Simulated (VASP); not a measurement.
# Mn3Sb (Fm-3m) in VASP: single point with PBEsol

Aim: the single point of Mn3Sb with PBEsol.

Program: VASP 6.6.1. These are calculated values, not measurements. Logs are shortened: lines on timing, memory, paths and dates and some standing lists are left out, and cuts for length are marked.

## Step 1: The cell of the first run

Symmetry: Fm-3m, No. 225, cubic system. The conventional cell has a = 5.988 Å, b = 5.988 Å, c = 5.988 Å, α = 90.00°, β = 90.00°, γ = 90.00°. Within 3.4 Å of Mn (site symmetry -43m) lie 4 Sb at 2.59 Å and 10 Mn at 2.59 to 2.99 Å. Within 3.4 Å of Mn (site symmetry m-3m) lie 8 Mn at 2.59 Å and 6 Sb at 2.99 Å. Sb (site symmetry m-3m) has 14 Mn at 2.59 to 2.99 Å within 3.4 Å.

## Step 2: Single point, PBEsol, collinear spin, ferrimagnetic start

INCAR

```
SYSTEM = Mn3Sb
ALGO = Normal ; EDIFF = 1E-7
ENCUT = 520 ; GGA = PS
ISIF = 2 ; ISMEAR = -1
ISPIN = 2 ; LASPH = .True.
LCHARG = .False. ; LMAXMIX = 4
LORBIT = 11 ; LREAL = .False.
LWAVE = .False. ; MAGMOM = -0.4 -0.4 2.8 0
NBANDS = 34 ; NELECT = 44.3
NELM = 150 ; PREC = Accurate
SIGMA = 0.15
```

KPOINTS

```
k-points
0
Gamma
  14 14 14
  0 0 0
```

POSCAR

```
Mn3Sb
1.0
    0.0000000000      2.9941220000      2.9941220000
    2.9941220000      0.0000000000      2.9941220000
    2.9941220000      2.9941220000      0.0000000000
Mn Sb
3 1
Direct
    0.7500000000      0.7500000000      0.7500000000
    0.2500000000      0.2500000000      0.2500000000
    0.0000000000      0.0000000000      0.0000000000
    0.5000000000      0.5000000000      0.5000000000
```

Potentials or basis: VASP PAW PBE potentials, release 64 (Mn_pv, Sb).

Run with:

```sh
cat potpaw_PBE.64/Mn_pv/POTCAR potpaw_PBE.64/Sb/POTCAR > POTCAR
mpirun -np 1 vasp_std > vasp.out
```

OUTCAR:

```text
SYSTEM = Mn3Sb
   EDIFF = 1E-7
   ENCUT = 520
   GGA = PS
   ISIF = 2
   ISMEAR = -1
   ISPIN = 2
   LASPH = .True.
   LORBIT = 11
   LREAL = .False.
   NELECT = 44.3
   NELM = 150
   PREC = Accurate

 ion  position               nearest neighbor table
   1  0.750  0.750  0.750-   4 2.59   4 2.59   3 2.59   3 2.59   4 2.59   3 2.59   4 2.59   3 2.59
                             2 2.99   2 2.99   2 2.99   2 2.99   2 2.99   2 2.99
   2  0.250  0.250  0.250-   3 2.59   3 2.59   4 2.59   4 2.59   4 2.59   4 2.59   3 2.59   3 2.59
                             1 2.99   1 2.99   1 2.99   1 2.99   1 2.99   1 2.99
   3  0.000  0.000  0.000-   1 2.59   1 2.59   2 2.59   2 2.59   2 2.59   2 2.59   1 2.59   1 2.59
                             4 2.99   4 2.99   4 2.99   4 2.99   4 2.99   4 2.99
   4  0.500  0.500  0.500-   2 2.59   2 2.59   1 2.59   1 2.59   2 2.59   1 2.59   2 2.59   1 2.59
                             3 2.99   3 2.99   3 2.99   3 2.99   3 2.99   3 2.99

  LATTYP: Found a face centered cubic cell.
 ALAT       =     5.9882440000

  Lattice vectors:

 A1 = (   0.0000000000,   2.9941220000,   2.9941220000)
 A2 = (   2.9941220000,   0.0000000000,   2.9941220000)
 A3 = (   2.9941220000,   2.9941220000,   0.0000000000)

Analysis of symmetry for initial positions (statically):
=====================================================================
 Subroutine PRICEL returns:
 Original cell was already a primitive cell.

 Routine SETGRP: Setting up the symmetry group for a
 face centered cubic supercell.

 Subroutine GETGRP returns: Found 48 space group operations
 (whereof 48 operations were pure point group operations)
 out of a pool of 48 trial point group operations.

The static configuration has the point symmetry O_h .

Analysis of symmetry for dynamics (positions and initial velocities):
=====================================================================
 Subroutine PRICEL returns:
 Original cell was already a primitive cell.

 Routine SETGRP: Setting up the symmetry group for a
 face centered cubic supercell.

 Subroutine GETGRP returns: Found 48 space group operations
 (whereof 48 operations were pure point group operations)
 out of a pool of 48 trial point group operations.

The dynamic configuration has the point symmetry O_h .

Analysis of structural, dynamic, and magnetic symmetry:
=====================================================================
 Subroutine PRICEL returns:
 Original cell was already a primitive cell.

 Routine SETGRP: Setting up the symmetry group for a
 face centered cubic supercell.

 Subroutine GETGRP returns: Found 48 space group operations
 (whereof 48 operations were pure point group operations)
 out of a pool of 48 trial point group operations.

The overall configuration has the point symmetry O_h .

 Subroutine INISYM returns: Found 48 space group operations
 (whereof 48 operations are pure point group operations),
 and found     1 'primitive' translations

----------------------------------------------------------------------------------------

                                     Primitive cell

  volume of cell :      53.6832

  direct lattice vectors                    reciprocal lattice vectors
     0.000000000  2.994122000  2.994122000    -0.166993863  0.166993863  0.166993863
     2.994122000  0.000000000  2.994122000     0.166993863 -0.166993863  0.166993863
     2.994122000  2.994122000  0.000000000     0.166993863  0.166993863 -0.166993863

  length of vectors
     4.234327940  4.234327940  4.234327940     0.289241856  0.289241856  0.289241856

  position of ions in fractional coordinates (direct lattice)
     0.750000000  0.750000000  0.750000000
     0.250000000  0.250000000  0.250000000
     0.000000000  0.000000000  0.000000000
     0.500000000  0.500000000  0.500000000

  ion indices of the primitive-cell ions
   primitive index   ion index
                 1           1
                 2           2
                 3           3
                 4           4

----------------------------------------------------------------------------------------

 KPOINTS: k-points

Automatic generation of k-mesh.
 Grid dimensions read from file:
 generate k-points for:   14   14   14

 Generating k-lattice:

  Cartesian coordinates                     Fractional coordinates (reciprocal lattice)
    -0.011928133  0.011928133  0.011928133     0.071428571  0.000000000  0.000000000
     0.011928133 -0.011928133  0.011928133     0.000000000  0.071428571  0.000000000
     0.011928133  0.011928133 -0.011928133     0.000000000  0.000000000  0.071428571

  Length of vectors
     0.020660133  0.020660133  0.020660133

  Shift w.r.t. Gamma in fractional coordinates (k-lattice)
     0.000000000  0.000000000  0.000000000

 Subroutine IBZKPT returns following result:
 ===========================================

 Found    104 irreducible k-points:

 Following reciprocal coordinates:
            Coordinates               Weight
  0.000000  0.000000  0.000000      1.000000
  0.071429  0.000000  0.000000      8.000000
  0.142857  0.000000  0.000000      8.000000
  0.214286  0.000000  0.000000      8.000000
  0.285714  0.000000  0.000000      8.000000
  0.357143  0.000000  0.000000      8.000000
[... 16 lines left out ...]
  0.214286  0.142857  0.000000     24.000000
  0.285714  0.142857  0.000000     24.000000
 [... further k-points ...]
   k-points           NKPTS =    104   k-points in BZ     NKDIM =    104   number of bands    NBANDS=     34
   number of dos      NEDOS =    301   number of ions     NIONS =      4
   total plane-waves  NPLWV =  32768
   dimension x,y,z NGX =    32 NGY =   32 NGZ =   32
   dimension x,y,z NGXF=    64 NGYF=   64 NGZF=   64
   ions per type =               3   1
   NGX,Y,Z   is equivalent  to a cutoff of  12.56, 12.56, 12.56 a.u.
   NGXF,Y,Z  is equivalent  to a cutoff of  25.13, 25.13, 25.13 a.u.
 SYSTEM =  Mn3Sb
   PREC   = accura    normal or accurate (medium, high low for compatibility)
   ISTART =      0    job   : 0-new  1-cont  2-samecut
   ICHARG =      2    charge: 1-file 2-atom 10-const
   ISPIN  =      2    spin polarized calculation?
   LNONCOLLINEAR =      F non collinear calculations
   LSORBIT =      F    spin-orbit coupling
   LASPH  =      T    aspherical Exc in radial PAW
   ENCUT  =  520.0 eV  38.22 Ry    6.18 a.u.   7.87  7.87  7.87*2*pi/ulx,y,z
   NELM   =    150;   NELMIN=  2; NELMDL= -5     # of ELM steps
   EDIFF  = 0.1E-06   stopping-criterion for ELM
   LREAL  =      F    real-space projection
   EDIFFG = 0.1E-05   stopping-criterion for IOM
   NSW    =      0    number of steps for IOM
   IBRION =     -1    ionic relax: 0-MD 1-quasi-New 2-CG
   NFREE  =      0    steps in history (QN), initial steepest desc. (CG)
   ISIF   =      2    stress and relaxation
   ISYM   =      2    0-nonsym 1-usesym 2-fastsym
   POTIM  = 0.5000    time-step for ionic-motion
   TEBEG  =    0.0;   TEEND  =   0.0 temperature during run
   PSTRESS=    0.0 pullay stress
   NELECT =      44.3000    total number of electrons
   NUPDOWN=      -1.0000    fix difference up-down
   EMIN   =  10.00;   EMAX   =-10.00  energy-range for DOS
   EFERMI =   0.00;   METHOD = LEGACY
   ISMEAR =    -1;   SIGMA  =   0.15  broadening in eV -4-tet -1-fermi 0-gaus
   EFERMI_NEDOS =   21; number of points for ismear=-14 and -15
   IALGO  =     38    algorithm
   IMIX   =      4    mixing-type and parameters
     AMIX     =   0.40;   BMIX     =  1.00
     AMIX_MAG =   1.60;   BMIX_MAG =  1.00
  volume/ion in A,a.u.               =      13.42        90.57
  Fermi-wavevector in a.u.,A,eV,Ry     =   1.535547  2.901764 32.081259  2.357906
  Thomas-Fermi vector in A             =   2.642321
   LORBIT       =     11    0 simple, 1 ext, 2 COOP (PROOUT), +10 PAW based schemes
   GGA     = PS    functional components
   LHFCALC =     F    Hartree Fock is set to
   AEXX    =    0.0000 exact exchange contribution
   IVDW    =     0    specifies the selected vdW correction
   LEPSILON=     F    determine dielectric tensor
   LRPA    =     F    only Hartree local field effects (RPA)
 spin polarized calculation
  energy-cutoff  :      520.00
  volume of cell :       53.68
 maximum number of plane-waves:      1464
   NGX = 15   NGY = 15   NGZ = 15

 number of electron      44.2999957 magnetization       2.3727430

 Free energy of the ion-electron system (eV)
  ---------------------------------------------------
  ext. energy  EPLUGINS =         0.00000000
  ---------------------------------------------------
  free energy    TOTEN  =       -30.06849266 eV

  energy without entropy =      -29.80905196  energy(sigma->0) =      -29.93877231

 E-fermi :  11.2114     XC(G=0): -13.1076

 val. band max:       11.2104534051   @ k =   0.4286   0.0000   0.0000
 cond. band min:      11.2188541802   @ k =   0.1429   0.1429   0.0000
 fundamental gap:      0.0084007751
 Fermi energy:        11.2114175105

 spin component 1

 k-point     1 :       0.0000    0.0000    0.0000
  band No.  band energies     occupation
      1     -38.1509      1.00000
      2     -38.1509      1.00000
      3     -38.1509      1.00000
      4     -36.2994      1.00000
      5     -36.2994      1.00000
      6     -36.2994      1.00000
[... 877 lines left out ...]
     33      18.3656      0.00000
     34      20.2849      0.00000

 [... further k-points ...]

 spin component 2

 k-point     1 :       0.0000    0.0000    0.0000
  band No.  band energies     occupation
      1     -36.5329      1.00000
      2     -36.5329      1.00000
      3     -36.5329      1.00000
      4     -36.4907      1.00000
      5     -36.4907      1.00000
      6     -36.4907      1.00000
[... 877 lines left out ...]
     33      18.6063      0.00000
     34      20.5213      0.00000

 [... further k-points ...]

------------------------ aborting loop because EDIFF is reached ----------------------------------------

  FORCE on cell =-STRESS in cart. coord.  units (eV):
  Direction    XX          YY          ZZ          XY          YZ          ZX
  --------------------------------------------------------------------------------------
  -------------------------------------------------------------------------------------
  Total        1.5079709      1.5079709      1.5079709     -0.0000000      0.0000000      0.0000000
  in kB       45.0054462     45.0054462     45.0054462     -0.0000000      0.0000000      0.0000000
  external PRESSURE =      45.0054462 kB  Pullay stress =       0.0000000 kB

 VOLUME and BASIS-vectors are now :
 -----------------------------------------------------------------------------
  energy-cutoff  :      520.00
  volume of cell :       53.68
      direct lattice vectors                 reciprocal lattice vectors
     0.000000000  2.994122000  2.994122000    -0.166993863  0.166993863  0.166993863
     2.994122000  0.000000000  2.994122000     0.166993863 -0.166993863  0.166993863
     2.994122000  2.994122000  0.000000000     0.166993863  0.166993863 -0.166993863

 POSITION                                       TOTAL-FORCE (eV/Angst)
 -----------------------------------------------------------------------------------
      4.49118      4.49118      4.49118         0.000000     -0.000000      0.000000
      1.49706      1.49706      1.49706        -0.000000      0.000000     -0.000000
      0.00000      0.00000      0.00000        -0.000000      0.000000     -0.000000
      2.99412      2.99412      2.99412        -0.000000      0.000000     -0.000000
 -----------------------------------------------------------------------------------
    total drift:                               -0.000000     -0.000000      0.000000

  FREE ENERGIE OF THE ION-ELECTRON SYSTEM (eV)
  ---------------------------------------------------
  free  energy   TOTEN  =       -30.0684926554 eV

  energy  without entropy=      -29.8090519626  energy(sigma->0) =      -29.93877231

 total charge

# of ion       s       p       d       tot
------------------------------------------
    1        0.301   6.303   5.338  11.942
    2        0.301   6.303   5.338  11.942
    3        0.338   6.304   5.102  11.744
    4        1.056   1.385   0.152   2.593
--------------------------------------------------
tot          1.997  20.295  15.929  38.221

 magnetization (x)

# of ion       s       p       d       tot
------------------------------------------
    1       -0.006  -0.012  -0.244  -0.261
    2       -0.006  -0.012  -0.244  -0.261
    3        0.022   0.028   2.754   2.804
    4        0.019   0.015  -0.007   0.028
--------------------------------------------------
tot          0.030   0.020   2.259   2.309
```

It took 4.7 min on 1 thread of Intel Xeon Platinum 8259CL at 2.50GHz (Skylake/Cascade Lake), shared host; peak memory 0.39 GiB.

Results:

- Free energy: -30.0685 eV
- Net moment: 2.37 μB per cell
- Site moments: Mn -0.26, +2.80 (each value once); Sb +0.03 μB
- Valence electrons inside the program's atomic spheres: Mn 11.94, 11.74 (each value once); Sb 2.59

Levels at points of the mesh, in eV from the Fermi level:
Spin up:
```
           k point  band 19  band 20  band 21  band 22  band 23  band 24  band 25  band 26  band 27  band 28
(0.00, 0.00, 0.00)    -0.63    -0.63     0.26     0.26     0.26     0.66     0.66     1.14     3.42     3.42
(0.50, 0.00, 0.00)    -1.00    -0.95    -0.95    -0.80    -0.80    -0.06    -0.06     0.02     2.91     3.20
(0.50, 0.50, 0.00)    -1.99    -1.64    -0.79    -0.79    -0.34     0.15     0.33     0.33     0.62     0.86
```
Spin down:
```tsv
k point	band 18	band 19	band 20	band 21	band 22	band 23	band 24	band 25
(0.00, 0.00, 0.00)	-1.39	0.05	0.05	0.05	0.66	0.66	1.52	1.52
(0.50, 0.00, 0.00)	-1.87	-1.20	-1.01	-1.01	0.67	0.67	1.10	1.33
(0.50, 0.50, 0.00)	-1.72	-1.02	-1.02	-0.21	0.40	0.61	0.70	0.86
```

Caveat: the cell carries a net charge on a neutralising background, which shifts energy and pressure; the cell is charged against a uniform background, so pressure and absolute levels hang on convention; the PAW data sets were made with another functional, which shifts forces and pressure a little; spin-orbit coupling is left out, which moves the levels of the heavy elements.
